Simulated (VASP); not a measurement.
# HCl: band edges, masses and strain, part 4 of 10

Aim: the gap of HCl, the masses at its band edges and their response to strain. The start is a computed cell from the Materials Project.

VASP 6.6.1, plane waves and PAW; the level of theory is named at each step.

So far, least gap on mesh and path (eV): step 3 (bands on a dense mesh, PBEsol) 5.08; step 5 (bands with spin-orbit coupling, PBEsol, spin-orbit coupling) 5.06.

## Step 7: Dielectric tensor, Born charges and zone-centre modes

This step: PBEsol; plane waves and PAW (H, Cl) (VASP 6.6.1).

Perturbation theory gives the screening, the Born charges and the zone-centre modes; it wants a tight threshold.

INCAR reads:

```
SYSTEM = HCl
PREC = Accurate
ENCUT = 400
EDIFF = 1E-08
NELM = 100
ISMEAR = 0
SIGMA = 0.02
LREAL = .FALSE.
ALGO = Normal
GGA = PS
NBANDS = 10
LORBIT = 11
LWAVE = .FALSE.
LCHARG = .FALSE.
KPAR = 4
IBRION = 8
LEPSILON = .TRUE.
```

POSCAR reads:

```
HCl
1.0
   -2.1253690000      2.8741810000      2.1719040000
    2.1253690000     -2.8741810000      2.1719040000
    2.1253690000      2.8741810000     -2.1719040000
H Cl
1 1
Direct
    0.6854374480      0.6854374480      0.0000000000
    0.9825625520      0.9825625520      0.0000000000
```

KPOINTS reads:

```
Automatic mesh
0
Gamma
14 14 14
0 0 0
```

PAW data sets: H and Cl (PBE family, release 64).

On the command line:

```bash
> mpirun -np 4 vasp_std
```

The log of the run:

```text
[... set-up lines as in an earlier step ...]
 entering main loop
       N       E                     dE             d eps       ncg     rms          rms(c)
DAV:   1     0.242388676440E+02    0.24239E+02   -0.27248E+03  8576   0.494E+02
DAV:   2    -0.458105389360E+01   -0.28820E+02   -0.27697E+02 10942   0.101E+02
DAV:   3    -0.631438179024E+01   -0.17333E+01   -0.17313E+01 10232   0.263E+01
DAV:   4    -0.632657815029E+01   -0.12196E-01   -0.12194E-01 11022   0.264E+00
DAV:   5    -0.632668164120E+01   -0.10349E-03   -0.10349E-03 11096   0.221E-01    0.737E+00
DAV:   6    -0.618710193305E+01    0.13958E+00   -0.22015E-01  9680   0.224E+00    0.417E+00
DAV:   7    -0.615898791225E+01    0.28114E-01   -0.12492E-01 10020   0.179E+00    0.107E+00
DAV:   8    -0.616030890367E+01   -0.13210E-02   -0.92742E-03  9520   0.601E-01    0.181E-01
DAV:   9    -0.616053925731E+01   -0.23035E-03   -0.42589E-04 10164   0.143E-01    0.810E-02
DAV:  10    -0.616077736538E+01   -0.23811E-03   -0.18437E-04  9374   0.856E-02    0.232E-02
DAV:  11    -0.616078759798E+01   -0.10233E-04   -0.90679E-06 11166   0.187E-02    0.265E-02
DAV:  12    -0.616079050774E+01   -0.29098E-05   -0.23798E-06  9568   0.101E-02    0.467E-03
DAV:  13    -0.616079083792E+01   -0.33018E-06   -0.54888E-07 10150   0.427E-03    0.139E-03
DAV:  14    -0.616079092211E+01   -0.84187E-07   -0.48856E-08  9576   0.151E-03    0.153E-03
DAV:  15    -0.616079090105E+01    0.21063E-07   -0.89964E-09 10252   0.552E-04    0.277E-04
DAV:  16    -0.616079089917E+01    0.18722E-08   -0.14170E-09  9208   0.247E-04
   1 F= -.61607909E+01 E0= -.61607909E+01  d E =-.714714E-27
 Linear response reoptimize wavefunctions to high precision
DAV:   1    -0.616079090080E+01   -0.16316E-08   -0.36030E-11  7892   0.404E-05
DAV:   2    -0.616079090081E+01   -0.63096E-11   -0.34723E-13  5172   0.100E-05
 Linear response G [H, r] |phi>, progress :
  Direction:   1
       N       E                     dE             d eps       ncg     rms
RMM:   1    -0.277699560537E+02   -0.27770E+02    0.45782E+01 18722   0.491E+01
RMM:   2    -0.291071964961E+02   -0.13372E+01   -0.11201E+00 15857   0.839E+00
RMM:   3    -0.291394784049E+02   -0.32282E-01   -0.25944E-02 14823   0.118E+00
RMM:   4    -0.291405413134E+02   -0.10629E-02   -0.19628E-03 15823   0.270E-01
RMM:   5    -0.291405954301E+02   -0.54117E-04   -0.35197E-05 16362   0.392E-02
RMM:   6    -0.291405958172E+02   -0.38709E-06   -0.13931E-06 16890   0.553E-03
RMM:   7    -0.291405958370E+02   -0.19783E-07   -0.66760E-07 17200   0.130E-03
RMM:   8    -0.291405958369E+02    0.11036E-09   -0.71435E-07 15544   0.549E-04
RMM:   9    -0.291405958377E+02   -0.74981E-09   -0.57205E-07 14460   0.440E-04
RMM:  10    -0.291405958402E+02   -0.25782E-08   -0.15962E-06 13294   0.424E-04
RMM:  11    -0.291405958407E+02   -0.44397E-09   -0.37590E-06 12823   0.424E-04
RMM:  12    -0.291405958453E+02   -0.46031E-08   -0.26246E-06 12165   0.423E-04
 Linear response G [H, r] |phi>, progress :
  Direction:   2
       N       E                     dE             d eps       ncg     rms
RMM:   1    -0.277635895784E+02   -0.27764E+02    0.45826E+01 18924   0.491E+01
RMM:   2    -0.291018562943E+02   -0.13383E+01   -0.11186E+00 15980   0.826E+00
RMM:   3    -0.291341554282E+02   -0.32299E-01   -0.25752E-02 14807   0.118E+00
RMM:   4    -0.291352079431E+02   -0.10525E-02   -0.18207E-03 15642   0.265E-01
RMM:   5    -0.291352655010E+02   -0.57558E-04   -0.20266E-05 16294   0.386E-02
RMM:   6    -0.291352670191E+02   -0.15181E-05    0.73048E-07 16902   0.546E-03
RMM:   7    -0.291352671893E+02   -0.17012E-06   -0.10747E-07 17197   0.130E-03
RMM:   8    -0.291352672208E+02   -0.31577E-07   -0.44731E-07 15751   0.564E-04
RMM:   9    -0.291352672256E+02   -0.48070E-08   -0.46632E-07 14628   0.455E-04
RMM:  10    -0.291352672271E+02   -0.14831E-08   -0.42316E-07 13649   0.439E-04
RMM:  11    -0.291352672270E+02    0.11022E-09   -0.79885E-07 13144   0.438E-04
RMM:  12    -0.291352672290E+02   -0.20287E-08   -0.20469E-06 12344   0.438E-04
 Linear response G [H, r] |phi>, progress :
  Direction:   3
       N       E                     dE             d eps       ncg     rms
RMM:   1    -0.277748533443E+02   -0.27775E+02    0.17325E+01 19389   0.447E+01
RMM:   2    -0.286533271211E+02   -0.87847E+00   -0.52254E-01 15604   0.624E+00
RMM:   3    -0.286626845651E+02   -0.93574E-02   -0.14988E-02 15490   0.958E-01
RMM:   4    -0.286631023195E+02   -0.41775E-03   -0.30330E-04 16475   0.149E-01
RMM:   5    -0.286631093266E+02   -0.70071E-05   -0.13389E-05 16687   0.243E-02
RMM:   6    -0.286631097281E+02   -0.40148E-06   -0.69820E-07 17533   0.450E-03
RMM:   7    -0.286631097274E+02    0.69092E-09   -0.26238E-07 17642   0.102E-03
RMM:   8    -0.286631097274E+02    0.26539E-11   -0.24236E-07 15977   0.443E-04
RMM:   9    -0.286631097274E+02    0.29651E-10   -0.24398E-07 14809   0.349E-04
RMM:  10    -0.286631097280E+02   -0.56509E-09   -0.25975E-07 14568   0.337E-04
RMM:  11    -0.286631097293E+02   -0.13428E-08   -0.32379E-07 14000   0.337E-04
RMM:  12    -0.286631097303E+02   -0.96213E-09   -0.46707E-07 13058   0.335E-04
 Linear response to external field (no local field effect), progress :
  Direction:   1
       N       E                     dE             d eps       ncg     rms          rms(c)
RMM:   1    -0.143747330533E+00   -0.14375E+00   -0.31962E-01 20072   0.196E+00
RMM:   2    -0.145936695284E+00   -0.21894E-02   -0.13132E-03 15645   0.267E-01
RMM:   3    -0.145946489605E+00   -0.97943E-05   -0.18262E-05 15117   0.292E-02
RMM:   4    -0.145946689691E+00   -0.20009E-06   -0.33110E-07 15642   0.408E-03
RMM:   5    -0.145946693078E+00   -0.33868E-08   -0.94029E-09 16031   0.596E-04
 change of polarisation eV/A/(eV/A) component  1 :     0.292     0.026    -0.022
 dielectric tensor                  component  1 :     1.995     0.089    -0.075
 Linear response to external field (no local field effect), progress :
  Direction:   2
       N       E                     dE             d eps       ncg     rms          rms(c)
RMM:   1    -0.146484591102E+00   -0.14648E+00   -0.32797E-01 20188   0.198E+00
RMM:   2    -0.149013716651E+00   -0.25291E-02   -0.15507E-03 15658   0.278E-01
RMM:   3    -0.149026275104E+00   -0.12558E-04   -0.21996E-05 15181   0.314E-02
RMM:   4    -0.149026517461E+00   -0.24236E-06   -0.42165E-07 15689   0.445E-03
RMM:   5    -0.149026522053E+00   -0.45923E-08   -0.11616E-08 16121   0.662E-04
 change of polarisation eV/A/(eV/A) component  2 :     0.026     0.298    -0.031
 dielectric tensor                  component  2 :     0.089     2.016    -0.105
 Linear response to external field (no local field effect), progress :
  Direction:   3
[...]
RMM:   5    -0.141171903113E-01    0.19968E-04   -0.11722E-06 25769   0.752E-03    0.184E-03
RMM:   6    -0.141046636049E-01    0.12527E-04   -0.19504E-07 26391   0.308E-03    0.554E-04
RMM:   7    -0.141015904212E-01    0.30732E-05   -0.42772E-08 25984   0.131E-03    0.159E-04
RMM:   8    -0.141013097026E-01    0.28072E-06   -0.33994E-09 28000   0.340E-04    0.995E-05
RMM:   9    -0.141014882618E-01   -0.17856E-06   -0.12936E-09 26235   0.227E-04    0.156E-05
RMM:  10    -0.141014838689E-01    0.43929E-08   -0.91025E-11 28590   0.455E-05    0.841E-06
 first order change of Fermi-energy   0.14835E+00
 force on displaced ion       1 direction 1 :   0.243  -0.000   0.000
 Born effective charge ion    1 direction 1 :   0.222   0.000  -0.000
 Linear response progress:
  Degree of freedom:   2/  6
       N       E                     dE             d eps       ncg     rms          rms(c)
RMM:   1    -0.141751995474E-01   -0.14175E-01    0.24105E-03 32294   0.811E-01
RMM:   2    -0.140035379340E-01    0.17166E-03   -0.68007E-04 24055   0.192E-01    0.127E-01
RMM:   3    -0.140072221589E-01   -0.36842E-05   -0.34441E-05 25987   0.395E-02    0.740E-02
RMM:   4    -0.141246991162E-01   -0.11748E-03   -0.33186E-05 24503   0.393E-02    0.510E-03
RMM:   5    -0.141045396142E-01    0.20160E-04   -0.12560E-06 25136   0.789E-03    0.192E-03
RMM:   6    -0.140918861140E-01    0.12654E-04   -0.23095E-07 25569   0.330E-03    0.576E-04
RMM:   7    -0.140893622901E-01    0.25238E-05   -0.60868E-08 25329   0.143E-03    0.184E-04
RMM:   8    -0.140892582550E-01    0.10404E-06   -0.70089E-09 28046   0.385E-04    0.106E-04
RMM:   9    -0.140895715530E-01   -0.31330E-06   -0.32389E-09 25516   0.267E-04    0.195E-05
RMM:  10    -0.140896014990E-01   -0.29946E-07   -0.53670E-10 28905   0.549E-05    0.920E-06
RMM:  11    -0.140896515224E-01   -0.50023E-07   -0.12406E-10 29210   0.173E-05    0.220E-06
RMM:  12    -0.140896512895E-01    0.23293E-09    0.10713E-10 29637   0.826E-06    0.636E-07
 first order change of Fermi-energy   0.25876E-04
 force on displaced ion       1 direction 2 :  -0.000   0.214   0.000
 Born effective charge ion    1 direction 2 :   0.000   0.240  -0.000
 Linear response progress:
  Degree of freedom:   3/  6
       N       E                     dE             d eps       ncg     rms          rms(c)
RMM:   1    -0.155614119882E-01   -0.15561E-01    0.24945E-02 19690   0.787E-01
RMM:   2    -0.159118848017E-01   -0.35047E-03   -0.32924E-04 13825   0.123E-01    0.290E-01
RMM:   3    -0.156914094518E-01    0.22048E-03   -0.39263E-04 13887   0.107E-01    0.172E-01
RMM:   4    -0.158680330977E-01   -0.17662E-03   -0.24072E-04 14108   0.905E-02    0.420E-02
RMM:   5    -0.158674034775E-01    0.62962E-06   -0.12680E-05 14619   0.226E-02    0.332E-03
RMM:   6    -0.158568782846E-01    0.10525E-04   -0.33989E-07 15212   0.417E-03    0.121E-03
RMM:   7    -0.158446431826E-01    0.12235E-04   -0.10629E-07 13845   0.227E-03    0.409E-04
RMM:   8    -0.158435947801E-01    0.10484E-05   -0.90247E-09 15382   0.610E-04    0.157E-04
RMM:   9    -0.158434052536E-01    0.18953E-06   -0.93777E-10 15399   0.178E-04    0.309E-05
RMM:  10    -0.158433194543E-01    0.85799E-07   -0.13238E-10 15949   0.578E-05    0.177E-05
RMM:  11    -0.158433481701E-01   -0.28716E-07   -0.60639E-11 15043   0.259E-05    0.348E-06
RMM:  12    -0.158433586805E-01   -0.10510E-07   -0.22323E-11 16856   0.107E-05    0.137E-06
RMM:  13    -0.158433594122E-01   -0.73169E-09   -0.70495E-11 14909   0.791E-06    0.449E-07
 first order change of Fermi-energy  -0.22209E+01
 force on displaced ion       1 direction 3 :   0.000  -0.000 -29.286
 Born effective charge ion    1 direction 3 :   0.000   0.000   0.373
 Linear response progress:
  Degree of freedom:   4/  6
       N       E                     dE             d eps       ncg     rms          rms(c)
RMM:   1    -0.195070022064E+00   -0.19507E+00   -0.12298E-02 31745   0.276E+00
RMM:   2    -0.193680492512E+00    0.13895E-02   -0.17050E-03 23312   0.301E-01    0.124E-01
RMM:   3    -0.193634289450E+00    0.46203E-04   -0.70568E-05 25585   0.608E-02    0.747E-02
RMM:   4    -0.193789221686E+00   -0.15493E-03   -0.49654E-05 26718   0.472E-02    0.915E-03
RMM:   5    -0.193820082694E+00   -0.30861E-04   -0.78142E-07 27178   0.683E-03    0.357E-03
RMM:   6    -0.193836131456E+00   -0.16049E-04   -0.21630E-07 26039   0.312E-03    0.479E-04
RMM:   7    -0.193832496174E+00    0.36353E-05   -0.14755E-08 26302   0.786E-04    0.108E-04
RMM:   8    -0.193833387198E+00   -0.89102E-06   -0.37144E-09 27421   0.280E-04    0.499E-05
RMM:   9    -0.193834217633E+00   -0.83044E-06   -0.28912E-09 26812   0.119E-04    0.148E-05
RMM:  10    -0.193834057683E+00    0.15995E-06   -0.78464E-09 29203   0.472E-05    0.492E-06
RMM:  11    -0.193834070285E+00   -0.12602E-07   -0.14589E-08 27839   0.359E-05    0.194E-06
RMM:  12    -0.193834072857E+00   -0.25724E-08    0.42973E-09 28289   0.284E-05    0.621E-07
 first order change of Fermi-energy  -0.14761E+00
 force on displaced ion       2 direction 1 :   0.258   0.000  -0.000
 Born effective charge ion    2 direction 1 :  -0.222   0.000   0.000
 Linear response progress:
  Degree of freedom:   5/  6
       N       E                     dE             d eps       ncg     rms          rms(c)
RMM:   1    -0.195232121564E+00   -0.19523E+00   -0.12261E-02 31804   0.276E+00
RMM:   2    -0.193806136924E+00    0.14260E-02   -0.16866E-03 23399   0.301E-01    0.124E-01
RMM:   3    -0.193771410500E+00    0.34726E-04   -0.71046E-05 25715   0.612E-02    0.745E-02
RMM:   4    -0.193929383538E+00   -0.15797E-03   -0.52739E-05 26523   0.484E-02    0.926E-03
RMM:   5    -0.193952746753E+00   -0.23363E-04   -0.84634E-07 27149   0.719E-03    0.360E-03
RMM:   6    -0.193966095951E+00   -0.13349E-04   -0.25174E-07 25628   0.340E-03    0.601E-04
RMM:   7    -0.193964540416E+00    0.15555E-05   -0.33493E-08 25214   0.118E-03    0.110E-04
RMM:   8    -0.193965178929E+00   -0.63851E-06   -0.56949E-09 27547   0.388E-04    0.768E-05
RMM:   9    -0.193965434853E+00   -0.25592E-06   -0.32742E-09 26382   0.146E-04    0.148E-05
RMM:  10    -0.193965454163E+00   -0.19309E-07   -0.37642E-09 29404   0.430E-05    0.604E-06
RMM:  11    -0.193965473377E+00   -0.19214E-07    0.72926E-09 28134   0.337E-05    0.728E-07
RMM:  12    -0.193965464387E+00    0.89900E-08    0.67731E-08 27531   0.293E-05    0.181E-07
 first order change of Fermi-energy   0.47789E-04
 force on displaced ion       2 direction 2 :   0.000   0.230   0.000
 Born effective charge ion    2 direction 2 :   0.000  -0.240   0.000
 Linear response progress:
  Degree of freedom:   6/  6
       N       E                     dE             d eps       ncg     rms          rms(c)
RMM:   1    -0.193256975810E+00   -0.19326E+00    0.94805E-02 16596   0.300E+00
RMM:   2    -0.195530203906E+00   -0.22732E-02   -0.15759E-03 13178   0.325E-01    0.388E-01
RMM:   3    -0.195988434792E+00   -0.45823E-03   -0.55472E-04 13470   0.124E-01    0.173E-01
RMM:   4    -0.196457592174E+00   -0.46916E-03   -0.22006E-04 14630   0.781E-02    0.383E-02
RMM:   5    -0.196248138141E+00    0.20945E-03   -0.14986E-05 15022   0.233E-02    0.123E-02
RMM:   6    -0.196255034856E+00   -0.68967E-05   -0.37649E-07 15503   0.407E-03    0.508E-03
RMM:   7    -0.196245206041E+00    0.98288E-05   -0.55946E-08 14352   0.182E-03    0.662E-04
RMM:   8    -0.196250174188E+00   -0.49681E-05   -0.15576E-08 14712   0.788E-04    0.205E-04
RMM:   9    -0.196248913804E+00    0.12604E-05   -0.26994E-09 14604   0.278E-04    0.788E-05
RMM:  10    -0.196248543501E+00    0.37030E-06   -0.13418E-09 15561   0.124E-04    0.218E-05
RMM:  11    -0.196248683982E+00   -0.14048E-06   -0.70717E-10 16167   0.459E-05    0.483E-06
RMM:  12    -0.196248651053E+00    0.32929E-07   -0.40135E-09 16047   0.330E-05    0.146E-06
RMM:  13    -0.196248641370E+00    0.96833E-08   -0.13327E-08 15875   0.262E-05    0.956E-07
 first order change of Fermi-energy   0.22216E+01
 force on displaced ion       2 direction 3 :  -0.000  -0.000 -29.276
 Born effective charge ion    2 direction 3 :   0.000   0.000  -0.373
 Born effective charges drift removed
 Linear response finished
```

The job ended after 12 min (4 MPI ranks of AMD EPYC 7R43, shared host; peak memory 2.8 GiB; 47 min of CPU time).

OUTCAR, selected parts (step 7):

```text
   k-points           NKPTS =    428   k-points in BZ     NKDIM =    428   number of bands    NBANDS=     10

   NELECT =       8.0000    total number of electrons

  Total       -0.0908920     -0.1818402     -0.0033932      0.0000000      0.0000000      0.0000000
  in kB       -2.7440184     -5.4897353     -0.1024414      0.0000000      0.0000000      0.0000000
  external PRESSURE =      -2.7787317 kB  Pullay stress =       0.0000000 kB

 POSITION                                       TOTAL-FORCE (eV/Angst)
 -----------------------------------------------------------------------------------
      0.00000      0.00000      2.97741         0.000000     -0.000000     -0.000226
      0.00000      0.00000      4.26806        -0.000000      0.000000      0.000226
 -----------------------------------------------------------------------------------
    total drift:                               -0.000002     -0.000002      0.000050

 MACROSCOPIC STATIC DIELECTRIC TENSOR (including local field effects in DFT)
 ------------------------------------------------------
           1.812229     0.000000     0.000000
           0.000000     1.831800     0.000000
           0.000000     0.000000     1.901757
 ------------------------------------------------------

 PIEZOELECTRIC TENSOR (including local field effects)  for field in x, y, z        (C/m^2)
          XX          YY          ZZ          XY          YZ          ZX
  --------------------------------------------------------------------------------
  x     0.00000     0.00000     0.00000     0.00000     0.00000     0.01159
  y     0.00000     0.00000     0.00000     0.00000     0.01913     0.00000
  z    -0.01292    -0.00123     0.03392     0.00000     0.00000     0.00000

 BORN EFFECTIVE CHARGES (including local field effects) (in |e|, cummulative output)
 ---------------------------------------------------------------------------------
 ion    1
    1     0.22246     0.00000     0.00000
    2     0.00000     0.23981     0.00000
    3     0.00000     0.00000     0.37285
 ion    2
    1    -0.22246     0.00000     0.00000
    2     0.00000    -0.23981     0.00000
    3     0.00000     0.00000    -0.37285

 Eigenvectors and eigenvalues of the dynamical matrix
 ----------------------------------------------------

   1 f  =   85.787003 THz   539.015637 2PiTHz 2861.546403 cm-1   354.786377 meV
             X         Y         Z           dx          dy          dz
      0.000000  0.000000  2.977409     0.000000   -0.000000    0.986193
      0.000000  0.000000  4.268063     0.000000   -0.000000   -0.165601

   2 f  =    0.044856 THz     0.281842 2PiTHz    1.496251 cm-1     0.185511 meV
             X         Y         Z           dx          dy          dz
      0.000000  0.000000  2.977409     0.000000   -0.171646    0.000000
      0.000000  0.000000  4.268063     0.000000   -0.985159    0.000000

   3 f  =    0.039607 THz     0.248859 2PiTHz    1.321154 cm-1     0.163802 meV
             X         Y         Z           dx          dy          dz
      0.000000  0.000000  2.977409     0.170617    0.000000   -0.000000
      0.000000  0.000000  4.268063     0.985337    0.000000   -0.000000

   4 f/i=    0.002367 THz     0.014874 2PiTHz    0.078964 cm-1     0.009790 meV
             X         Y         Z           dx          dy          dz
      0.000000  0.000000  2.977409    -0.000000   -0.000000   -0.165601
      0.000000  0.000000  4.268063    -0.000000   -0.000000   -0.986193

   5 f/i=    7.347040 THz    46.162812 2PiTHz  245.070865 cm-1    30.384901 meV
             X         Y         Z           dx          dy          dz
      0.000000  0.000000  2.977409     0.000000    0.985159   -0.000000
      0.000000  0.000000  4.268063     0.000000   -0.171646   -0.000000

   6 f/i=    7.825336 THz    49.168034 2PiTHz  261.025103 cm-1    32.362974 meV
             X         Y         Z           dx          dy          dz
      0.000000  0.000000  2.977409     0.985337   -0.000000    0.000000
      0.000000  0.000000  4.268063    -0.170617    0.000000    0.000000

 MACROSCOPIC STATIC DIELECTRIC TENSOR IONIC CONTRIBUTION
 ------------------------------------------------------
           0.000000     0.000000     0.000000
           0.000000     0.000000    -0.000000
           0.000000    -0.000000     0.016188
 ------------------------------------------------------

 ELASTIC MODULI CONTR FROM IONIC RELAXATION (kBar)
 Direction    XX          YY          ZZ          XY          YZ          ZX
 --------------------------------------------------------------------------------
 XX          -0.0000     -0.0006     -0.1614      0.0000      0.0000      0.0000
 YY          -0.0006     -0.0175     -5.0509      0.0000      0.0000      0.0000
 ZZ          -0.1614     -5.0509  -1461.5346      0.0000      0.0000      0.0000
 XY           0.0000      0.0000      0.0000      0.0000      0.0000      0.0000
 YZ           0.0000      0.0000      0.0000      0.0000     -0.0000      0.0000
 ZX           0.0000      0.0000      0.0000      0.0000      0.0000      0.0000
 --------------------------------------------------------------------------------

 PIEZOELECTRIC TENSOR IONIC CONTR  for field in x, y, z        (C/m^2)
          XX          YY          ZZ          XY          YZ          ZX
  --------------------------------------------------------------------------------
  x     0.00000     0.00000     0.00000     0.00000     0.00000     0.00000
  y    -0.00000    -0.00000    -0.00000     0.00000     0.00000     0.00000
  z     0.00002     0.00050     0.14474     0.00000    -0.00000     0.00000

[... 8 parts as in an earlier step ...]

[... 2 further parts left out ...]
```

Energies printed during the response cycles are not total energies of the cell. With imaginary modes the cell is no minimum, so the ionic parts of its dielectric, piezoelectric and elastic tensors have no meaning.

This step gave:

```
bands                     : 10
irreducible k-points      : 428
pressure of the cell      : -0.2779 GPa
largest force of the cell : 2.26e-4 eV/Å
Fermi energy              : -3.720 eV
```

Electronic dielectric tensor with local fields:

```
1.81 0.00 0.00
0.00 1.83 0.00
0.00 0.00 1.90
```

Ionic part of the static dielectric tensor:

```
0.0000 0.0000 0.0000
0.0000 0.0000 0.0000
0.0000 0.0000 0.0162
```

(Part 4 of 10 ends here.)

[Lines on the potential files, build, host, timing and source positions are cut from VASP's logs without a mark.]

[Logs are printed without paths, hosts, clocks, repeated set-up lines and the standing remarks that a program may print on its own settings, such as how far it seeks lower states.]

[Hosts, paths, dates, database ids (printed as entryN), source tags and the programs' standing remarks are cut or masked in the printed files.]

[In band tables of VASP the shares of atoms and orbitals are scaled to a sum of 1 inside the atoms' spheres.]
